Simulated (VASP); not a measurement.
# Band gap of Y2Ti2S2O5: cutoff, mesh and cell

How far does the LDA gap of Y2Ti2S2O5 depend on cutoff, mesh and cell? The starting structure is a computed structure from the Materials Project. The atoms were first relaxed with LDA in that cell, in a run that isn't shown, and the relaxed structure is the one below.

Calculated with VASP 6.6.1; Kohn-Sham DFT with plane waves and PAW; LDA.

## 1. The starting structure

Symmetry: I4/mmm, No. 139, tetragonal system. Conventional cell: a = 3.796 Å, b = 3.796 Å, c = 23.091 Å, α = 90.00°, β = 90.00°, γ = 90.00°. Y has 4 O at 2.43 Å and 5 S at 2.83 to 3.05 Å nearest. Nearest to Ti lie 5 O at 1.81 to 1.96 Å and 1 S at 2.89 Å. Nearest to S lie 5 Y at 2.83 to 3.05 Å and 1 Ti at 2.89 Å. O has 2 Ti at 1.96 Å and 2 Y at 2.43 Å nearest. O has 2 Ti at 1.81 Å nearest. Farther neighbours and most contacts between anions are not listed.

Structure file:

```cif
data_structure
_symmetry_space_group_name_H-M 'P 1'
_symmetry_Int_Tables_number 1
_cell_length_a 3.7960
_cell_length_b 3.7960
_cell_length_c 11.8532
_cell_angle_alpha 99.214
_cell_angle_beta 80.786
_cell_angle_gamma 90.000
_cell_volume 166.36
loop_
_atom_site_label
_atom_site_type_symbol
_atom_site_fract_x
_atom_site_fract_y
_atom_site_fract_z
_atom_site_occupancy
Y1 Y 0.33547 0.66453 0.32906 1
Y2 Y 0.66453 0.33547 0.67094 1
Ti3 Ti 0.07856 0.92144 0.84288 1
Ti4 Ti 0.92144 0.07856 0.15712 1
S5 S 0.20359 0.79641 0.59282 1
S6 S 0.79641 0.20359 0.40718 1
O7 O 0.09908 0.40092 0.80185 1
O8 O 0.40092 0.09908 0.19815 1
O9 O 0.59908 0.90092 0.80185 1
O10 O 0.90092 0.59908 0.19815 1
O11 O 0.00000 0.00000 0.00000 1
```

## 2. Reference bands

The input, INCAR:

```
SYSTEM = Y2Ti2S2O5
PREC = Accurate
ENCUT = 460
EDIFF = 1E-06
NELM = 100
ISMEAR = 0
SIGMA = 0.03
LREAL = .FALSE.
ALGO = Normal
GGA = CA
NBANDS = 70
LASPH = .TRUE.
LORBIT = 11
LWAVE = .FALSE.
LCHARG = .FALSE.
KPAR = 8
```

The input, POSCAR:

```
Y2Ti2S2O5
1.0
    0.0000000000     -3.7960040000      0.0000000000
   -3.7960040000      0.0000000000      0.0000000000
    1.8980020000     -1.8980020000    -11.5453300000
Y Ti S O
2 2 2 5
Direct
    0.3354689088      0.6645310912      0.3290621824
    0.6645310912      0.3354689088      0.6709378176
    0.0785579383      0.9214420617      0.8428841235
    0.9214420617      0.0785579383      0.1571158765
    0.2035877132      0.7964122868      0.5928245736
    0.7964122868      0.2035877132      0.4071754264
    0.0990768576      0.4009231424      0.8018462848
    0.4009231424      0.0990768576      0.1981537152
    0.5990768576      0.9009231424      0.8018462848
    0.9009231424      0.5990768576      0.1981537152
    0.0000000000      0.0000000000      0.0000000000
```

The input, KPOINTS:

```
Automatic mesh
0
Gamma
6 6 6
0 0 0
```

The input, KPOINTS_OPT:

```
Line mode
8
Line-mode
Reciprocal
  0.00000000   0.00000000   0.00000000 GAMMA
 -0.50000000  -0.50000000   0.00000000 X

 -0.50000000  -0.50000000   0.00000000 X
 -0.48648704  -0.51351296   0.01351296 Y

 -0.48648704  -0.51351296   0.01351296 Y
  0.00000000  -0.51351296   0.25675648 S

  0.00000000  -0.51351296   0.25675648 S
  0.00000000   0.00000000   0.00000000 GAMMA

  0.00000000   0.00000000   0.00000000 GAMMA
  0.00000000   0.00000000  -0.50000000 Z

  0.00000000   0.00000000  -0.50000000 Z
  0.00000000  -0.48648704  -0.25675648 S1

  0.00000000  -0.48648704  -0.25675648 S1
  0.00000000  -0.50000000   0.00000000 N

  0.00000000  -0.50000000   0.00000000 N
 -0.50000000  -0.50000000  -0.25000000 P

 -0.50000000  -0.50000000  -0.25000000 P
 -0.48648704  -0.48648704  -0.50000000 Y1

 -0.48648704  -0.48648704  -0.50000000 Y1
  0.00000000   0.00000000  -0.50000000 Z

 -0.50000000  -0.50000000   0.00000000 X
 -0.50000000  -0.50000000  -0.25000000 P
```

The projector-augmented-wave data sets are Y_sv, Ti_sv, S and O (LDA family, release 64).

The run is started by

```sh
$ mpirun -np 8 vasp_std
```

The program printed:

```text
[banner, memory and clock lines left out]
running    8 mpi-ranks, on    1 nodes
 distrk:  each k-point on    1 cores,    8 groups
 distr:  one band on    1 cores,    1 groups

 POSCAR found type information on POSCAR Y TiS O
 POSCAR found :  4 types and      11 ions
|                                                                             |
|           W    W    AA    RRRRR   N    N  II  N    N   GGGG   !!!           |
|           W    W   A  A   R    R  NN   N  II  NN   N  G    G  !!!           |
|           W    W  A    A  R    R  N N  N  II  N N  N  G       !!!           |
|           W WW W  AAAAAA  RRRRR   N  N N  II  N  N N  G  GGG   !            |
|           WW  WW  A    A  R   R   N   NN  II  N   NN  G    G                |
|           W    W  A    A  R    R  N    N  II  N    N   GGGG   !!!           |
|                                                                             |
|     For optimal performance we recommend to set                             |
|       NCORE = 2 up to number-of-cores-per-socket                            |
|     NCORE specifies how many cores store one orbital (NPAR=cpu/NCORE).      |
|     This setting can greatly improve the performance of VASP for DFT.       |
|     The default, NCORE=1 might be grossly inefficient on modern             |
|     multi-core architectures or massively parallel machines. Do your        |
|     Unfortunately you need to use the default for GW and RPA                |
|     calculations (for HF NCORE is supported but not extensively tested      |
|     yet).                                                                   |
|                                                                             |

 LDA part: xc-table for (Slater(with rela. corr.)+CA(PZ))
 , standard interpolation
 POSCAR, INCAR and KPOINTS ok, starting setup
 FFT: planning ... GRIDC
 FFT: planning ... GRID_SOFT
 FFT: planning ... GRID
 WAVECAR not read
 entering main loop
       N       E                     dE             d eps       ncg     rms          rms(c)
DAV:   1     0.841595085326E+03    0.84160E+03   -0.38833E+04  4200   0.121E+03
DAV:   2    -0.392572214620E+01   -0.84552E+03   -0.78301E+03  4458   0.366E+02
DAV:   3    -0.114006676163E+03   -0.11008E+03   -0.10776E+03  5270   0.130E+02
DAV:   4    -0.123209211182E+03   -0.92025E+01   -0.91505E+01  6704   0.322E+01
DAV:   5    -0.123585819758E+03   -0.37661E+00   -0.37623E+00  5616   0.562E+00    0.504E+01
DAV:   6    -0.103046983982E+03    0.20539E+02   -0.61375E+01  5632   0.534E+01    0.343E+01
DAV:   7    -0.102815917021E+03    0.23107E+00   -0.17645E+01  5296   0.251E+01    0.273E+01
DAV:   8    -0.102949195073E+03   -0.13328E+00   -0.60431E+00  5600   0.175E+01    0.958E+00
DAV:   9    -0.102052926079E+03    0.89627E+00   -0.37960E+00  5312   0.119E+01    0.187E+00
DAV:  10    -0.102016214312E+03    0.36712E-01   -0.22139E-01  5002   0.246E+00    0.109E+00
DAV:  11    -0.102013442815E+03    0.27715E-02   -0.34115E-02  5180   0.104E+00    0.438E-01
DAV:  12    -0.102012523017E+03    0.91980E-03   -0.68315E-03  5776   0.480E-01    0.261E-01
DAV:  13    -0.102012475627E+03    0.47389E-04   -0.12979E-03  5396   0.165E-01    0.133E-01
DAV:  14    -0.102012547816E+03   -0.72188E-04   -0.37514E-04  5040   0.826E-02    0.483E-02
DAV:  15    -0.102012532439E+03    0.15377E-04   -0.75267E-05  5952   0.486E-02    0.240E-02
DAV:  16    -0.102012535874E+03   -0.34346E-05   -0.19775E-05  4732   0.166E-02    0.115E-02
DAV:  17    -0.102012535891E+03   -0.17109E-07   -0.32421E-06  4378   0.865E-03
   1 F= -.10201254E+03 E0= -.10201254E+03  d E =-.101345E-13
 Start KPOINTS_OPT (optional k-point list driver)
k-point batch [1-30\88]
       N       E                     dE             ncg
DAV:   1    -0.513471072190E+04   -0.71444E+05     4216
DAV:   2    -0.290184602236E+05   -0.23884E+05     4448
DAV:   3    -0.321141374197E+05   -0.30957E+04     5376
DAV:   4    -0.324149271770E+05   -0.30079E+03     6152
DAV:   5    -0.324291140343E+05   -0.14187E+02     5734
DAV:   6    -0.324294116009E+05   -0.29757E+00     5880
DAV:   7    -0.324294192803E+05   -0.76794E-02     5762
DAV:   8    -0.324294193716E+05   -0.91229E-04     5744
DAV:   9    -0.324294193732E+05   -0.16063E-05     3938
DAV:  10    -0.324294193734E+05   -0.19081E-06     3112
[...]
k-point batch [61-88\88]
       N       E                     dE             ncg
DAV:   1     0.139476660487E+03   -0.78046E+05     3928
DAV:   2    -0.222491036670E+05   -0.22389E+05     4144
DAV:   3    -0.251634318442E+05   -0.29143E+04     5044
DAV:   4    -0.254359452901E+05   -0.27251E+03     5688
DAV:   5    -0.254488665263E+05   -0.12921E+02     5482
DAV:   6    -0.254491207993E+05   -0.25427E+00     5438
DAV:   7    -0.254491277826E+05   -0.69832E-02     5448
DAV:   8    -0.254491278642E+05   -0.81687E-04     5262
DAV:   9    -0.254491278656E+05   -0.13568E-05     3616
DAV:  10    -0.254491278658E+05   -0.20173E-06     2990
```

The job ended after 2.8 min (8 MPI ranks of Intel Xeon Platinum 8259CL at 2.50GHz (Skylake/Cascade Lake), shared host; peak memory 4.4 GiB; 18 min of CPU time).

Lines that name or quote the potential files are left out of all logs, and their timing lines are given in words.

Parts of OUTCAR (step 2):

```text
ion  position               nearest neighbor table
   1  0.335  0.665  0.329-  10 2.43   8 2.43  10 2.43   8 2.43   6 2.83   6 2.83   6 2.83   6 2.83
                             5 3.05   4 3.34   4 3.34   4 3.34   4 3.34
   2  0.665  0.335  0.671-   9 2.43   7 2.43   9 2.43   7 2.43   5 2.83   5 2.83   5 2.83   5 2.83
                             6 3.05   3 3.34   3 3.34   3 3.34   3 3.34
   3  0.079  0.921  0.843-  11 1.81   9 1.96   7 1.96   7 1.96   9 1.96   2 3.34   2 3.34   2 3.34
                             2 3.34
   4  0.921  0.079  0.157-  11 1.81  10 1.96   8 1.96   8 1.96  10 1.96   1 3.34   1 3.34   1 3.34
                             1 3.34
   5  0.204  0.796  0.593-   2 2.83   2 2.83   2 2.83   2 2.83   1 3.05
   6  0.796  0.204  0.407-   1 2.83   1 2.83   1 2.83   1 2.83   2 3.05
   7  0.099  0.401  0.802-   3 1.96   3 1.96   2 2.43   2 2.43
   8  0.401  0.099  0.198-   4 1.96   4 1.96   1 2.43   1 2.43
   9  0.599  0.901  0.802-   3 1.96   3 1.96   2 2.43   2 2.43
  10  0.901  0.599  0.198-   4 1.96   4 1.96   1 2.43   1 2.43
  11  0.000  0.000  0.000-   3 1.81   4 1.81

  LATTYP: Found a body centered tetragonal cell.
 ALAT       =     3.7960040000
 C/A-ratio  =     6.0828861087

 Subroutine GETGRP returns: Found 16 space group operations
 (whereof 16 operations were pure point group operations)

The static configuration has the point symmetry D_4h.

 Found     30 irreducible k-points:

   k-points           NKPTS =     30   k-points in BZ     NKDIM =     30   number of bands    NBANDS=     70

   dimension x,y,z NGX =    28 NGY =   28 NGZ =   84
   dimension x,y,z NGXF=    56 NGYF=   56 NGZF=  168

   ENCUT  =  460.0 eV  33.81 Ry    5.81 a.u.   6.64  6.64 20.73*2*pi/ulx,y,z

   NELECT =      88.0000    total number of electrons

 k-points in reciprocal lattice and weights: Automatic mesh
   0.00000000  0.00000000  0.00000000       0.005
   0.16666667  0.00000000  0.00000000       0.037
   0.33333333  0.00000000  0.00000000       0.037
   0.50000000  0.00000000  0.00000000       0.019
   0.16666667  0.16666667  0.00000000       0.019
   0.33333333  0.16666667  0.00000000       0.074
   0.50000000  0.16666667  0.00000000       0.074
  -0.33333333  0.16666667 -0.00000000       0.074
  -0.16666667  0.16666667 -0.00000000       0.037
[...]
-0.16666667  0.16666667  0.33333333       0.019
   0.00000000  0.00000000  0.50000000       0.005

 average (electrostatic) potential at core
       1 -35.5304       2 -35.5304       3 -78.0776       4 -78.0776       5 -86.3252
       6 -86.3252       7 -72.2105       8 -72.2105       9 -72.2105      10 -72.2105
      11 -72.5776

 E-fermi :   4.0763

 k-point     1 :       0.0000    0.0000    0.0000
  band No.  band energies     occupation
    ...
     40       2.7704      2.00000
     41       2.7704      2.00000
     42       3.6932      2.00000
     43       3.9255      2.00000
     44       3.9255      2.00000
     45       4.4960      0.00000
     46       4.5198      0.00000
     47       5.7763      0.00000
     48       5.7763      0.00000
     49       6.3826      0.00000
    ...

 k-point     2 :       0.1667    0.0000    0.0000
  band No.  band energies     occupation
    ...
     40       2.1502      2.00000
     41       2.6840      2.00000
     42       3.3351      2.00000
     43       3.5789      2.00000
     44       3.8017      2.00000
     45       4.9369      0.00000
     46       4.9535      0.00000
     47       5.3199      0.00000
     48       5.7898      0.00000
     49       6.3258      0.00000
    ...

 k-point     3 :       0.3333    0.0000    0.0000
  band No.  band energies     occupation
    ...
     40       1.8448      2.00000
     41       2.5734      2.00000
     42       3.0092      2.00000
     43       3.0785      2.00000
     44       3.4673      2.00000
     45       5.2438      0.00000
     46       5.6309      0.00000
     47       5.6533      0.00000
     48       5.8202      0.00000
     49       6.1790      0.00000
    ...

  Total       -9.2270501     -9.2270501     -8.6217484      0.0000000     -0.0000000      0.0000000
  in kB      -88.8615299    -88.8615299    -83.0321447      0.0000000     -0.0000000      0.0000000
  external PRESSURE =     -86.9184015 kB  Pullay stress =       0.0000000 kB

  energy-cutoff  :      460.00
  volume of cell :      166.36
      direct lattice vectors                 reciprocal lattice vectors
     0.000000000 -3.796004000  0.000000000     0.000000000 -0.263434917  0.043307554
    -3.796004000  0.000000000  0.000000000    -0.263434917  0.000000000 -0.043307554
     1.898002000 -1.898002000-11.545330000     0.000000000  0.000000000 -0.086615108

 POSITION                                       TOTAL-FORCE (eV/Angst)
 -----------------------------------------------------------------------------------
     -1.89800     -1.89800     -3.79913         0.000000     -0.000000     -0.004317
     -0.00000     -3.79600     -7.74620        -0.000000      0.000000      0.004317
     -1.89800     -1.89800     -9.73138        -0.000000      0.000000     -0.007313
     -0.00000     -3.79600     -1.81395         0.000000     -0.000000      0.007313
     -1.89800     -1.89800     -6.84436        -0.000000      0.000000     -0.007373
      0.00000     -3.79600     -4.70097         0.000000     -0.000000      0.007373
     -0.00000     -1.89800     -9.25758         0.000000     -0.000000     -0.002015
      0.00000     -1.89800     -2.28775        -0.000000      0.000000      0.002015
     -1.89800     -3.79600     -9.25758         0.000000     -0.000000     -0.002015
     -1.89800     -3.79600     -2.28775        -0.000000      0.000000      0.002015
      0.00000      0.00000      0.00000         0.000000      0.000000      0.000000
 -----------------------------------------------------------------------------------
    total drift:                                0.000000     -0.000000     -0.000000

  FREE ENERGIE OF THE ION-ELECTRON SYSTEM (eV)
  ---------------------------------------------------
  free  energy   TOTEN  =      -102.0125358906 eV

  energy  without entropy=     -102.0125358906  energy(sigma->0) =     -102.01253589

 total charge
# of ion       s       p       d       f       tot
--------------------------------------------------
    1        2.158   6.381   0.926   0.095   9.560
    2        2.158   6.381   0.926   0.095   9.560
    3        2.228   6.280   1.805   0.000  10.314
    4        2.228   6.280   1.805   0.000  10.314
    5        1.323   2.446   0.000   0.000   3.768
    6        1.323   2.446   0.000   0.000   3.768
    7        1.561   3.475   0.000   0.000   5.036
    8        1.561   3.475   0.000   0.000   5.036
    9        1.561   3.475   0.000   0.000   5.036
   10        1.561   3.475   0.000   0.000   5.036
   11        1.578   3.447   0.000   0.000   5.024
--------------------------------------------------
tot         19.239  47.560   5.461   0.190  72.451

[... 3 further parts left out ...]
```

At this level the cell is under a tension of 8.7 GPa, so at these settings it is away from equilibrium.

The reference gap is 0.570 eV.

(Continued in part 2 of 2.)

[Lines on the potential files, build, host, timing and source positions are cut from VASP's logs without a mark.]

[Logs are printed without paths, hosts, clocks, repeated set-up lines and the standing remarks that a program may print on its own settings, such as how far it seeks lower states.]

[Hosts, paths, dates, database ids (printed as entryN), source tags and the programs' standing remarks are cut or masked in the printed files.]
